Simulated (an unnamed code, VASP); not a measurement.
# Cross-check of Ti3GeC2 between VASP and the unnamed code

Wanted: the spread between two codes on one cell, functional and k mesh. The cell is taken from a series of runs on this material, whose earlier steps may have relaxed, scaled, displaced or heated it; both programs get it as it stands.

Method: plane waves, with VASP 6.6.1 beside it; PBE, in the unnamed code.

## 1. The structure

The structure is hexagonal, space group P6_3/mmc (No. 194). The conventional cell has a = 3.092 Å, b = 3.092 Å, c = 17.814 Å, α = 90.00°, β = 90.00°, γ = 120.00°. Ti has 3 C at 2.09 Å and 3 Ge at 2.74 Å nearest. Ti has 6 C at 2.20 Å nearest. Nearest to Ge lie 6 Ti at 2.74 Å. C has 6 Ti at 2.09 to 2.20 Å nearest. Farther neighbours are not listed.

## 2. VASP: relaxation of cell and atoms, PBE

The relaxed volume is the usual yardstick between codes: in a stiff, nearly cubic crystal its relative difference is about their pressure difference at one cell divided by the bulk modulus.

Lines of VASP's logs that name or quote its potential files are left out.

INCAR reads:

```
SYSTEM = Ti3GeC2
PREC = Accurate
ENCUT = 600
EDIFF = 1E-07
NELM = 120
ISMEAR = 0
SIGMA = 0.1
LREAL = .FALSE.
ALGO = Normal
GGA = PE
NBANDS = 71
LASPH = .TRUE.
LORBIT = 11
LWAVE = .FALSE.
LCHARG = .FALSE.
ISIF = 3
IBRION = 2
NSW = 80
EDIFFG = -0.005
GGA_COMPAT = .FALSE.
NELMIN = 4
KPAR = 2
```

POSCAR reads:

```
Ti3GeC2
1.0
    3.0923220000      0.0000000000      0.0000000000
   -1.5461610000      2.6780300000      0.0000000000
    0.0000000000      0.0000000000     17.8136060000
Ti Ge C
6 2 4
Direct
    0.6666667289      0.3333334578      0.8670045807
    0.3333332711      0.6666665422      0.1329954193
    0.3333332711      0.6666665422      0.3670045807
    0.6666667289      0.3333334578      0.6329954755
    0.0000000000      0.0000000000      0.0000000000
    0.0000000000      0.0000000000      0.5000000000
    0.0000000000      0.0000000000      0.7500000281
    0.0000000000      0.0000000000      0.2500000281
    0.6666667289      0.3333334578      0.4279780298
    0.3333332711      0.6666665422      0.5720220263
    0.3333332711      0.6666665422      0.9279780298
    0.6666667289      0.3333334578      0.0720220263
```

KPOINTS reads:

```
Automatic mesh
0
Gamma
12 12 2
0 0 0
```

Potentials, in the order of the species: Ti_sv, Ge_d and C (PBE family, release 64).

On the command line:

```sh
$ mpirun -np 2 vasp_std
```

Numbers of over 12 decimals in the logs are rounded to 6 here.

What it wrote:

```text
[banner, memory and clock lines left out]
running    2 mpi-ranks, on    1 nodes
 distrk:  each k-point on    1 cores,    2 groups
 distr:  one band on    1 cores,    1 groups

 POSCAR found type information on POSCAR TiGeC
 POSCAR found :  3 types and      12 ions
 LDA part: xc-table for (Slater+PW92), standard interpolation
 POSCAR, INCAR and KPOINTS ok, starting setup
 FFT: planning ... GRIDC
 FFT: planning ... GRID_SOFT
 FFT: planning ... GRID
 WAVECAR not read
 entering main loop
       N       E                     dE             d eps       ncg     rms          rms(c)
DAV:   1     0.177632043925E+04    0.17763E+04   -0.58222E+04  6542   0.334E+03
DAV:   2     0.261425327640E+03   -0.15149E+04   -0.14648E+04  5396   0.970E+02
DAV:   3    -0.772358964684E+02   -0.33866E+03   -0.32574E+03  6790   0.296E+02
DAV:   4    -0.126198733794E+03   -0.48963E+02   -0.48474E+02  7689   0.107E+02
DAV:   5    -0.130608950256E+03   -0.44102E+01   -0.44037E+01  8256   0.299E+01    0.406E+01
DAV:   6    -0.104182950812E+03    0.26426E+02   -0.22917E+02  8023   0.657E+01    0.133E+01
DAV:   7    -0.104122077427E+03    0.60873E-01   -0.43432E+01  7432   0.307E+01    0.105E+01
DAV:   8    -0.103251427567E+03    0.87065E+00   -0.13409E+01  7408   0.153E+01    0.622E+00
DAV:   9    -0.103171350277E+03    0.80077E-01   -0.15969E+00  8041   0.594E+00    0.199E+00
DAV:  10    -0.103147160735E+03    0.24190E-01   -0.32844E-01  7896   0.293E+00    0.988E-01
DAV:  11    -0.103158103543E+03   -0.10943E-01   -0.87025E-02  8120   0.176E+00    0.556E-01
DAV:  12    -0.103154566566E+03    0.35370E-02   -0.38821E-02  7232   0.165E+00    0.123E-01
DAV:  13    -0.103154899854E+03   -0.33329E-03   -0.40986E-03  7394   0.360E-01    0.480E-02
DAV:  14    -0.103154900967E+03   -0.11131E-05   -0.27952E-04  8160   0.104E-01    0.349E-02
DAV:  15    -0.103154881909E+03    0.19058E-04   -0.13204E-04  7282   0.886E-02    0.689E-03
DAV:  16    -0.103154882161E+03   -0.25160E-06   -0.16344E-05  8048   0.248E-02    0.503E-03
DAV:  17    -0.103154882063E+03    0.97814E-07   -0.33313E-06  7025   0.147E-02    0.108E-03
DAV:  18    -0.103154882537E+03   -0.47431E-06   -0.20489E-07  4416   0.294E-03    0.536E-04
DAV:  19    -0.103154882583E+03   -0.46222E-07   -0.46024E-08  3584   0.139E-03
   1 F= -.10315488E+03 E0= -.10314208E+03  d E =-.103155E+03
[...]
2 F= -.10315778E+03 E0= -.10314486E+03  d E =-.290130E-02
[...]
3 F= -.10315959E+03 E0= -.10314671E+03  d E =-.470702E-02
[...]
4 F= -.10316204E+03 E0= -.10314916E+03  d E =-.244553E-02
[...]
5 F= -.10316235E+03 E0= -.10314949E+03  d E =-.275587E-02
[...]
6 F= -.10316284E+03 E0= -.10315001E+03  d E =-.492911E-03
 trial-energy change:   -0.000493  1 .order   -0.000494   -0.000891   -0.000098
 step:   1.1420(harm=  1.1420)  dis= 0.00405  next Energy=  -103.162846 (dE=-0.500E-03)
 bond charge predicted
       N       E                     dE             d eps       ncg     rms          rms(c)
DAV:   1    -0.103162841269E+03   -0.29141E-05   -0.19854E-03  5951   0.240E-01    0.143E-02
DAV:   2    -0.103162847903E+03   -0.66346E-05   -0.11214E-04  7634   0.810E-02    0.183E-02
DAV:   3    -0.103162844987E+03    0.29166E-05   -0.21091E-05  7345   0.414E-02    0.939E-03
DAV:   4    -0.103162844481E+03    0.50625E-06   -0.43625E-06  6610   0.129E-02    0.169E-03
DAV:   5    -0.103162844402E+03    0.78329E-07   -0.91725E-07  6776   0.553E-03
   7 F= -.10316284E+03 E0= -.10315002E+03  d E =-.498929E-03
 curvature:  -0.75 expect dE=-0.503E-05 dE for cont linesearch -0.180E-08
 trial: gam= 0.00532 g(F)=  0.140E-06 g(S)=  0.659E-05 ort = 0.166E-05 (trialstep = 0.104E+01)
 search vector abs. value=  0.678E-05
 reached required accuracy - stopping structural energy minimisation
```

OUTCAR, selected parts (step 2):

```text
ion  position               nearest neighbor table
   1  0.667  0.333  0.867-  11 2.09  11 2.09  11 2.09   7 2.74   7 2.74   7 2.74
   2  0.333  0.667  0.133-  12 2.09  12 2.09  12 2.09   8 2.74   8 2.74   8 2.74
   3  0.333  0.667  0.367-   9 2.09   9 2.09   9 2.09   8 2.74   8 2.74   8 2.74
   4  0.667  0.333  0.633-  10 2.09  10 2.09  10 2.09   7 2.74   7 2.74   7 2.74
   5  0.000  0.000  0.000-  11 2.20  11 2.20  11 2.20  12 2.20  12 2.20  12 2.20
   6  0.000  0.000  0.500-   9 2.20   9 2.20   9 2.20  10 2.20  10 2.20  10 2.20
   7  0.000  0.000  0.750-   4 2.74   1 2.74   4 2.74   4 2.74   1 2.74   1 2.74
   8  0.000  0.000  0.250-   3 2.74   3 2.74   3 2.74   2 2.74   2 2.74   2 2.74
   9  0.667  0.333  0.428-   3 2.09   3 2.09   3 2.09   6 2.20   6 2.20   6 2.20
  10  0.333  0.667  0.572-   4 2.09   4 2.09   4 2.09   6 2.20   6 2.20   6 2.20
  11  0.333  0.667  0.928-   1 2.09   1 2.09   1 2.09   5 2.20   5 2.20   5 2.20
  12  0.667  0.333  0.072-   2 2.09   2 2.09   2 2.09   5 2.20   5 2.20   5 2.20

  LATTYP: Found a hexagonal cell.
 ALAT       =     3.0923220000
 C/A-ratio  =     5.7605922022

 Subroutine GETGRP returns: Found 24 space group operations
 (whereof 12 operations were pure point group operations)

The static configuration has the point symmetry D_3d.
 The point group associated with its full space group is D_6h.

 Found     38 irreducible k-points:

   k-points           NKPTS =     38   k-points in BZ     NKDIM =     38   number of bands    NBANDS=     71

   dimension x,y,z NGX =    28 NGY =   28 NGZ =  144
   dimension x,y,z NGXF=    56 NGYF=   56 NGZF=  288

   ENCUT  =  600.0 eV  44.10 Ry    6.64 a.u.   6.18  6.18 35.58*2*pi/ulx,y,z

   NELECT =     116.0000    total number of electrons

 k-points in reciprocal lattice and weights: Automatic mesh
   0.00000000  0.00000000  0.00000000       0.003
   0.08333333  0.00000000  0.00000000       0.021
   0.16666667  0.00000000  0.00000000       0.021
   0.25000000  0.00000000  0.00000000       0.021
   0.33333333  0.00000000  0.00000000       0.021
   0.41666667  0.00000000  0.00000000       0.021
   0.50000000  0.00000000  0.00000000       0.010
   0.08333333  0.08333333  0.00000000       0.021
   0.16666667  0.08333333  0.00000000       0.042
[...]
0.33333333  0.25000000  0.50000000       0.042
   0.33333333  0.33333333  0.50000000       0.007

 average (electrostatic) potential at core
       1 -71.8249       2 -71.8248       3 -71.8248       4 -71.8248       5 -71.7656
       6 -71.7655       7 -69.9957       8 -69.9956       9 -45.0183      10 -45.0183
      11 -45.0184      12 -45.0184

 E-fermi :   9.0728

 k-point     1 :       0.0000    0.0000    0.0000
  band No.  band energies     occupation
    ...
     50       7.2895      2.00000
     51       7.2895      2.00000
     52       7.3324      2.00000
     53       7.3324      2.00000
     54       7.6145      2.00000
     55       9.4686      0.00000
     56       9.4978      0.00000
     57       9.4978      0.00000
     58       9.5181      0.00000
     59       9.5181      0.00000
    ...

 k-point     2 :       0.0833    0.0000    0.0000
  band No.  band energies     occupation
    ...
     50       7.0216      2.00000
     51       7.2704      2.00000
     52       7.2756      2.00000
     53       7.3074      2.00000
     54       7.5991      2.00000
     55       9.2856      0.00261
     56       9.3248      0.00036
     57       9.4099      0.00000
     58       9.5656      0.00000
     59       9.6043      0.00000
    ...

 k-point     3 :       0.1667    0.0000    0.0000
  band No.  band energies     occupation
    ...
     53       7.2303      2.00000
     54       7.5268      2.00000
     55       8.7185      2.00000
     56       8.8282      1.99946
     57       9.0908      0.79882
     58       9.2517      0.01140
     59       9.7260      0.00000
     60       9.8227      0.00000
     61       9.8484      0.00000
     62      10.0014      0.00000
    ...

  Total       -0.0145907     -0.0145907     -0.0348188      0.0000000     -0.0000000      0.0000000
  in kB       -0.1572250     -0.1572251     -0.3751971      0.0000000     -0.0000000      0.0000000
  external PRESSURE =      -0.2298824 kB  Pullay stress =       0.0000000 kB

  energy-cutoff  :      600.00
  volume of cell :      148.68
      direct lattice vectors                 reciprocal lattice vectors
     3.096490643  0.000000000 -0.000000000     0.322946237  0.186453055 -0.000000000
    -1.548245322  2.681640153 -0.000000000    -0.000000000  0.372906111 -0.000000000
    -0.000000000  0.000000000 17.905837493     0.000000000  0.000000000  0.055847709

 POSITION                                       TOTAL-FORCE (eV/Angst)
 -----------------------------------------------------------------------------------
      1.54825      0.89388     15.53868        -0.000000     -0.000000      0.000594
      0.00000      1.78776      2.36716         0.000000      0.000000     -0.000594
      0.00000      1.78776      6.58576         0.000000      0.000000      0.000594
      1.54825      0.89388     11.32008        -0.000000     -0.000000     -0.000594
      0.00000      0.00000      0.00000        -0.000000     -0.000000     -0.000000
      0.00000      0.00000      8.95292        -0.000000     -0.000000     -0.000000
      0.00000      0.00000     13.42938        -0.000000     -0.000000     -0.000000
      0.00000      0.00000      4.47646         0.000000     -0.000000     -0.000000
      1.54825      0.89388      7.67098         0.000000      0.000000      0.000612
      0.00000      1.78776     10.23486        -0.000000     -0.000000     -0.000612
      0.00000      1.78776     16.62390        -0.000000     -0.000000      0.000612
      1.54825      0.89388      1.28194         0.000000      0.000000     -0.000612
 -----------------------------------------------------------------------------------
    total drift:                               -0.000000     -0.000000      0.000438

  FREE ENERGIE OF THE ION-ELECTRON SYSTEM (eV)
  ---------------------------------------------------
  free  energy   TOTEN  =      -103.1628444023 eV

  energy  without entropy=     -103.1371862951  energy(sigma->0) =     -103.15001535

 reached required accuracy - stopping structural energy minimisation

 total charge
# of ion       s       p       d       tot
------------------------------------------
    1        2.198   6.199   1.985  10.382
    2        2.198   6.199   1.985  10.382
    3        2.198   6.199   1.985  10.382
    4        2.198   6.199   1.985  10.382
    5        2.192   6.234   1.938  10.363
    6        2.192   6.234   1.938  10.363
    7        1.168   1.173  10.017  12.358
    8        1.168   1.173  10.017  12.358
    9        0.892   1.526   0.000   2.418
   10        0.892   1.526   0.000   2.418
   11        0.892   1.526   0.000   2.418
   12        0.892   1.526   0.000   2.418
--------------------------------------------------
tot         19.078  45.711  31.851  96.640

[... 3 further parts left out ...]
```

The run keeps the 24 symmetry operations of its start, so it cannot find a distortion of lower symmetry.

(Continued in part 2 of 2.)

[Lines on the potential files, build, host, timing and source positions are cut from VASP's logs without a mark.]

[Logs are printed without paths, hosts, clocks, repeated set-up lines and the standing remarks that a program may print on its own settings, such as how far it seeks lower states.]

[Hosts, paths, dates, database ids (printed as entryN), source tags and the programs' standing remarks are cut or masked in the printed files.]

[VASP runs that did not converge can be left out without a line of their own.]
